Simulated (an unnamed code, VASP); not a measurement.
# C (Diamond): VASP beside the unnamed code

One calculation is typed for both programs; each brings its own data sets. How far apart do they land? The structure shown comes from an earlier run, which isn't shown and may have moved the atoms alone.

Calculated with the unnamed code; plane waves, with VASP 6.6.1 beside it; LDA.

## Step 1: The starting structure

The structure is cubic, space group Fd-3m (No. 227). Conventional cell: a = 3.538 Å, b = 3.538 Å, c = 3.538 Å, α = 90.00°, β = 90.00°, γ = 90.00°. Nearest to C lie 4 C at 1.53 Å.

Coordinates:

```cif
data_structure
_symmetry_space_group_name_H-M 'Fd-3m:1'
_symmetry_Int_Tables_number 227
_cell_length_a 3.5380
_cell_length_b 3.5380
_cell_length_c 3.5380
_cell_angle_alpha 90.000
_cell_angle_beta 90.000
_cell_angle_gamma 90.000
_cell_volume 44.29
loop_
_atom_site_label
_atom_site_type_symbol
_atom_site_symmetry_multiplicity
_atom_site_Wyckoff_symbol
_atom_site_fract_x
_atom_site_fract_y
_atom_site_fract_z
_atom_site_occupancy
C1 C 8 b 0.00000 0.00000 0.50000 1
```

## Step 2: unnamed code: elastic constants, LDA

Unnamed-code runs on norm-conserving files, of PseudoDojo where its log says so.

Elastic constants are differences of stresses under small strains, so they test the stress and the mesh.

Input file input.yaml:

```yaml
crystal:
  lattice:
    - [0.0, 1.769021628, 1.769021628]
    - [1.769021628, 0.0, 1.769021628]
    - [1.769021628, 1.769021628, 0.0]
  atoms:
    - { symbol: C, position: [0.0, 0.0, 0.0] }
    - { symbol: C, position: [0.25, 0.25, 0.25] }
kpoints:
  mp_grid: { grid: [12, 12, 12] }
hamiltonian:
  xc: lda
  pseudopotentials: { kind: nc, accuracy: standard }
scf:
  occupations: { method: fixed }
output:
  forces: true
  stress: true
  eigenvalues: true
basis:
  ecutwfc: 1006.821
elastic:
  mode: relaxed_ion
```

Launch:

```console
$ dft run input.yaml --threads 2 --pin off --max-ram 4096MiB --backend cpu --events-out ev --progress --plain --runs-dir out
```

Log:

```text
Warning: basis.ecutwfc = 1006.821 eV is below the records' recommended 1115.666836 eV, and the density's cutoff is lower with it unless basis.ecutrho_ratio is high enough to keep the records' density cutoff: compare with a run at a higher cutoff
Engine: dft, aarch64-unknown-linux-gnu
Pseudopotentials: kind: nc
Pseudopotential: C, nc, valence charge 4, recommended cutoff 1115.666836 eV (normal), C.nc.paw (PseudoDojo's, or run here from an input of PseudoDojo's; its table is named by hamiltonian.pseudopotentials.accuracy)
Functional definition: SPW92
  exchange = slater_x
  correlation = pw_c
Crystal: 2 atoms, lattice volume = 11.072 Å³
Basis set: ecut = 1006.821 eV, 821 PW (Γ)
Bands: 8, of which v1, the nominal top of the filled ones, is band 4 counted from 1 (3 counted from 0)
Symmetry: 48 space group operations
Space group: Fd-3m (ITA 227), of the structure as read, at distance tolerance 2.2e-5 Å
k-points: 72 of 1728
Non-local potential: C, projectors of the file, l = 0: 2, l = 1: 2
Initial density: superposition of atomic densities (chi_scale 0.1, normalization cell)
Initial wavefunctions: pseudopotential atomic-orbital guess
Functional: x = slater, c = lda
SCF iter   1: F=—  HF=-329.088807 eV  |F-HF|=—  |Δ(HF+E_count)|=         —  Δρ=1.50e-1  dr2=1.78e0  ethr=3.10e-3  ⟨swp⟩=5.0  Hψ=3737  notcnv=0  defer=114
preconditioner: auto → none  [insulator: Δε(μ)=5.065 eV  Ē_g=19.942 eV  n_scr=0 (ndim 8)  ℏωp=31.6 eV  f_vac=0.000  ε∞_Penn≈3.5]
SCF iter   2: F=—  HF=-328.372455 eV  |F-HF|=—  |Δ(HF+E_count)|=   7.16e-1  Δρ=5.60e-2  dr2=2.23e-1  ethr=3.10e-3  ⟨swp⟩=2.6  Hψ=1567  notcnv=0  defer=120
SCF iter   3: F=—  HF=-328.283026 eV  |F-HF|=—  |Δ(HF+E_count)|=   8.94e-2  Δρ=6.02e-3  dr2=1.16e-3  ethr=2.79e-3  ⟨swp⟩=3.6  Hψ=1116  notcnv=0  defer=135
SCF iter   4: F=—  HF=-328.282843 eV  |F-HF|=—  |Δ(HF+E_count)|=   1.83e-4  Δρ=1.40e-4  dr2=5.92e-7  ethr=1.44e-5  ⟨swp⟩=2.0  Hψ=743  notcnv=0  defer=141
SCF iter   5: F=—  HF=-328.282847 eV  |F-HF|=—  |Δ(HF+E_count)|=   3.78e-6  Δρ=6.34e-5  dr2=9.19e-8  ethr=7.40e-9  ⟨swp⟩=2.8  Hψ=948  notcnv=0  defer=127
SCF iter   6: F=—  HF=-328.282847 eV  |F-HF|=—  |Δ(HF+E_count)|=   5.85e-9  Δρ=1.80e-5  dr2=8.68e-9  ethr=1.15e-9  ⟨swp⟩=1.1  Hψ=596  notcnv=0  defer=127
SCF iter   7: F=—  HF=-328.282847 eV  |F-HF|=—  |Δ(HF+E_count)|=   1.61e-9  Δρ=8.46e-6  dr2=1.84e-9  ethr=1.08e-10  ⟨swp⟩=1.2  Hψ=596  notcnv=0  defer=127
SCF iter   8: F=—  HF=-328.282847 eV  |F-HF|=—  |Δ(HF+E_count)|=  4.05e-10  Δρ=1.67e-6  dr2=7.68e-11  ethr=2.30e-11  ⟨swp⟩=1.0  Hψ=576  notcnv=0  defer=127
SCF iter   9: F=—  HF=-328.282847 eV  |F-HF|=—  |Δ(HF+E_count)|=  1.92e-11  Δρ=1.10e-7  dr2=3.40e-13  ethr=9.60e-13 (applied; sched 1.00e-12)  ⟨swp⟩=1.4  Hψ=624  notcnv=0  defer=127
SCF iter  10: F=-328.282847 eV  HF=-328.282847 eV  |F-HF|=1.14e-13  |Δ(HF+E_count)|=  2.27e-13  Δρ=1.07e-8  dr2=5.15e-15  ethr=1.00e-12  ⟨swp⟩=7.7  Hψ=2984  notcnv=0
SCF 1 converged in 10 iterations: F = -328.282847 eV  dr2 = 5.15e-15
Crystal: 2 atoms, lattice volume = 11.028 Å³
Symmetry: 16 space group operations
k-points: 163 of 1728
Initial density: handed on by an earlier stage of this run
Initial wavefunctions: those handed on with the density
iter 1 solved again at ethr=1.52e-6 eV; its pass at ethr=3.10e-3 eV (dr2=1.22e-4 eV) is discarded
SCF iter   1: F=—  HF=-328.282273 eV  |F-HF|=—  |Δ(HF+E_count)|=         —  Δρ=1.17e-3  dr2=1.18e-4  ethr=1.52e-6  ⟨swp⟩=2.7  Hψ=10254  notcnv=0  defer=230
preconditioner: auto → none  [insulator: Δε(μ)=4.135 eV  Ē_g=19.957 eV  n_scr=0 (ndim 8)  ℏωp=31.6 eV  f_vac=0.000  ε∞_Penn≈3.5]
SCF iter   2: F=—  HF=-328.282226 eV  |F-HF|=—  |Δ(HF+E_count)|=   4.64e-5  Δρ=4.13e-4  dr2=1.39e-5  ethr=1.48e-6  ⟨swp⟩=2.0  Hψ=1956  notcnv=0  defer=122
SCF iter   3: F=—  HF=-328.282221 eV  |F-HF|=—  |Δ(HF+E_count)|=   5.27e-6  Δρ=4.44e-5  dr2=5.73e-8  ethr=1.73e-7  ⟨swp⟩=2.6  Hψ=2004  notcnv=0  defer=1
SCF iter   4: F=—  HF=-328.282222 eV  |F-HF|=—  |Δ(HF+E_count)|=   9.42e-7  Δρ=1.11e-6  dr2=3.29e-11  ethr=7.17e-10  ⟨swp⟩=1.1  Hψ=1336  notcnv=0
SCF iter   5: F=—  HF=-328.282222 eV  |F-HF|=—  |Δ(HF+E_count)|=  1.75e-10  Δρ=4.54e-7  dr2=5.30e-12  ethr=4.11e-13 (applied; sched 1.00e-12)  ⟨swp⟩=2.8  Hψ=2127  notcnv=0
SCF iter   6: F=—  HF=-328.282222 eV  |F-HF|=—  |Δ(HF+E_count)|=  5.68e-13  Δρ=1.52e-7  dr2=6.15e-13  ethr=6.63e-14 (applied; sched 1.00e-12)  ⟨swp⟩=1.4  Hψ=1477  notcnv=0
SCF iter   7: F=-328.282222 eV  HF=-328.282222 eV  |F-HF|=0.00e0  |Δ(HF+E_count)|=  1.71e-13  Δρ=4.20e-8  dr2=4.52e-14  ethr=1.00e-12  ⟨swp⟩=4.0  Hψ=3838  notcnv=0
SCF 2 converged in 7 iterations: F = -328.282222 eV  dr2 = 4.52e-14
Crystal: 2 atoms, lattice volume = 11.116 Å³
Basis set: ecut = 1006.821 eV, 837 PW (Γ)
iter 1 solved again at ethr=4.91e-11 eV; its pass at ethr=3.10e-3 eV (dr2=3.92e-9 eV) is discarded
[...]
SCF iter   3: F=—  HF=-328.282767 eV  |F-HF|=—  |Δ(HF+E_count)|=   8.49e-6  Δρ=3.74e-5  dr2=6.86e-8  ethr=2.15e-7  ⟨swp⟩=2.1  Hψ=3353  notcnv=0  defer=111
SCF iter   4: F=—  HF=-328.282767 eV  |F-HF|=—  |Δ(HF+E_count)|=   4.26e-7  Δρ=1.93e-6  dr2=1.58e-10  ethr=8.57e-10  ⟨swp⟩=1.9  Hψ=2822  notcnv=0  defer=1
SCF iter   5: F=—  HF=-328.282767 eV  |F-HF|=—  |Δ(HF+E_count)|=  1.88e-11  Δρ=1.86e-7  dr2=9.53e-13  ethr=1.97e-12  ⟨swp⟩=2.4  Hψ=3322  notcnv=0  defer=1
SCF iter   6: F=-328.282767 eV  HF=-328.282767 eV  |F-HF|=5.68e-14  |Δ(HF+E_count)|=  1.14e-13  Δρ=1.61e-8  dr2=1.25e-14  ethr=1.00e-12  ⟨swp⟩=5.0  Hψ=7476  notcnv=0
SCF 13 converged in 6 iterations: F = -328.282767 eV  dr2 = 1.25e-14
relax step   1: F+E_penalty+E_count = -328.28276666 eV  Δ(F+E_penalty+E_count) = +0.000e0 eV  max|allowed force component| = 8.605e-3 eV/Å  Δτ_max = 0.0000 Å  (6 SCF iters, accepted)
[...]
relax step   2: F+E_penalty+E_count = -328.28276762 eV  Δ(F+E_penalty+E_count) = -9.594e-7 eV  max|allowed force component| = 3.890e-9 eV/Å  Δτ_max = 0.0001 Å  (5 SCF iters, accepted)
[...]
relax step   1: F+E_penalty+E_count = -328.28249859 eV  Δ(F+E_penalty+E_count) = +0.000e0 eV  max|allowed force component| = 1.723e-2 eV/Å  Δτ_max = 0.0000 Å  (6 SCF iters, accepted)
[...]
relax step   2: F+E_penalty+E_count = -328.28250243 eV  Δ(F+E_penalty+E_count) = -3.846e-6 eV  max|allowed force component| = 1.122e-7 eV/Å  Δτ_max = 0.0002 Å  (5 SCF iters, accepted)
iter 1 solved again at ethr=1.00e-12 eV; its pass at ethr=3.10e-3 eV (dr2=6.93e-15 eV) is discarded
SCF iter   1: F=—  HF=-328.282502 eV  |F-HF|=—  |Δ(HF+E_count)|=         —  Δρ=1.68e-8  dr2=8.83e-15  ethr=1.00e-12  ⟨swp⟩=1.1  Hψ=15718  notcnv=0
SCF iter   2: F=-328.282502 eV  HF=-328.282502 eV  |F-HF|=1.71e-13  |Δ(HF+E_count)|=  1.14e-13  Δρ=7.43e-9  dr2=1.27e-15  ethr=1.00e-12  ⟨swp⟩=4.5  Hψ=6855  notcnv=0
SCF 18 converged in 2 iterations: F = -328.282502 eV  dr2 = 1.27e-15
SCF converged after 10 iterations
Free energy (F): -328.282847 eV
Harris-Foulkes:  -328.282847 eV  (|F-HF|=1.14e-13)
Internal energy: -328.282847 eV  (E = F + TS)
E sigma→0 (E₀):  -328.282847 eV
Fermi energy:    13.572863 eV
--- Per-component energies (eV) ---
  E_band       = 35.977972
  E_kinetic    = 234.106772
  E_local      = -100.670735  (includes V_loc(G=0)·N_el)
  E_nonlocal   = -18.169116
  E_hartree    = 25.706119
  E_xc         = -118.472241
  E_vxc        = -130.701186  (∫ρ·V_xc dr)
  E_ewald      = -350.783646
  E_smearing   = -0.000000  (= −TS)
  E_closure    = -0.000000  (closes the sum)
  Σ components = -328.282847   (vs F -328.282847, Δ=0.00e0)
--- Forces (eV/Å), atoms counted from 1 ---
  atom   1  C     -0.00000000     0.00000000     0.00000000
  atom   2  C     -0.00000000    -0.00000000    -0.00000000
  max |Σ_I F_I| component: 7.40e-17 eV/Å
--- Stress (GPa, compression-positive) ---
        0.028794      -0.000000       0.000000
       -0.000000       0.028794       0.000000
       -0.000000       0.000000       0.028794
  P = ⅓ Tr σ = 0.0288 GPa (0.288 kbar)
--- Band table (eV; the first three rows and the last of 72) ---
  k-point 0: bands = ["-8.1053", "13.5729", "13.5729", "13.5729", "19.1996", "19.1996", "19.1996", "27.6428"]
  k-point 1: bands = ["-7.9101", "12.3321", "13.2394", "13.2394", "19.6337", "19.6337", "19.9506", "27.7564"]
  k-point 2: bands = ["-7.3267", "9.7742", "12.5193", "12.5193", "20.5706", "20.5706", "21.1350", "28.0792"]
  k-point 71: bands = ["1.6347", "1.6347", "4.9794", "4.9794", "24.1804", "24.1804", "26.2370", "26.2370"]
--- Elastic constants: 2 strain directions × 4 members + reference (group order 48) ---
  dense FFT box of the reference and of every strained cell: 27×27×27
  strains applied: 11, 23; error gains: componentwise 1.00 (the most a stress slope's error grows in a printed constant), spectral 1.73 (1 for all six strains in a standard setting)
  C = ∂σ_k/∂η_j (tension-positive GPa; Voigt order 11 22 33 23 13 12):
      1099.756    149.876    149.876     -0.000      0.000      0.000
       149.876   1099.756    149.876      0.000      0.000     -0.000
       149.876    149.876   1099.756     -0.000     -0.000     -0.000
         0.000     -0.000     -0.000    592.999     -0.000      0.000
        -0.000      0.000      0.000      0.000    592.999      0.000
        -0.000      0.000     -0.000      0.000      0.000    592.999
  reference stress σ⁰ (GPa):     -0.029     -0.029     -0.029     -0.000      0.000      0.000
  C* (energy form; C + prestress term) asymmetry max|C*_kj − C*_jk| = 2.842e-14 GPa — a small one proves nothing (zero by symmetry where the batch's group is 432, −43m or m−3m); a large one is finite-difference/SCF noise where every solve meets its electron count
  moduli (Voigt/Reuss/Hill, GPa): K = 466.50/466.50/466.50   G = 545.78/539.37/542.57   E = 1172.97   ν = 0.081
  mechanically stable: yes (min eigenvalue of sym C = 593.00 GPa)
  strain η (Voigt 11):  stress-route row diagonal C_11 = 1099.76 GPa, energy-path curvature d²(F+E_count+ΔE)/dδ²/Ω₀ = 1099.39 GPa
    cells at ±δ against ±2δ: C11 1099.86 and 1100.18 GPa, apart by 0.03 % of the column's largest entry
         δ    σ_11 (GPa)             F (eV)   n_scf  n_hpsi   n_pw
    -4.000e-3      -4.4510        -328.2822220       7   24990    821   relax 0 steps, max|allowed force component| 2.22e-16 eV/Å
    -2.000e-3      -2.2335        -328.2826910       3   19557    821   relax 0 steps, max|allowed force component| 2.22e-16 eV/Å
     2.000e-3       2.1659        -328.2826905       3   19881    837   relax 0 steps, max|allowed force component| 2.22e-16 eV/Å
     4.000e-3       4.3504        -328.2822266       4   21962    837   relax 0 steps, max|allowed force component| 2.22e-16 eV/Å
  strain η (Voigt 23):  stress-route row diagonal C_44 = 593.00 GPa, energy-path curvature d²(F+E_count+ΔE)/dδ²/Ω₀ = 592.32 GPa
    cells at ±δ against ±2δ: C44 592.93 and 592.71 GPa, apart by 0.04 % of the column's largest entry
         δ    σ_23 (GPa)             F (eV)   n_scf  n_hpsi   n_pw
    -4.000e-3      -2.3708        -328.2825024       2   25974    829   relax 3 steps, max|allowed force component| 2.61e-8 eV/Å
    -2.000e-3      -1.1859        -328.2827676       2   25959    821   relax 2 steps, max|allowed force component| 1.28e-9 eV/Å
     2.000e-3       1.1859        -328.2827676       2   25979    821   relax 2 steps, max|allowed force component| 3.89e-9 eV/Å
     4.000e-3       2.3708        -328.2825024       2   26017    829   relax 2 steps, max|allowed force component| 1.12e-7 eV/Å
```

Run time: 46 s. Hardware: 2 threads of Arm Neoverse N1, shared host; peak memory 0.33 GiB.

(Continued in part 2 of 2.)

[Lines on the potential files, build, host, timing and source positions are cut from VASP's logs without a mark.]

[Logs are printed without paths, hosts, clocks, repeated set-up lines and the standing remarks that a program may print on its own settings, such as how far it seeks lower states.]

[Hosts, paths, dates, database ids (printed as entryN), source tags and the programs' standing remarks are cut or masked in the printed files.]

[VASP runs that did not converge can be left out without a line of their own.]
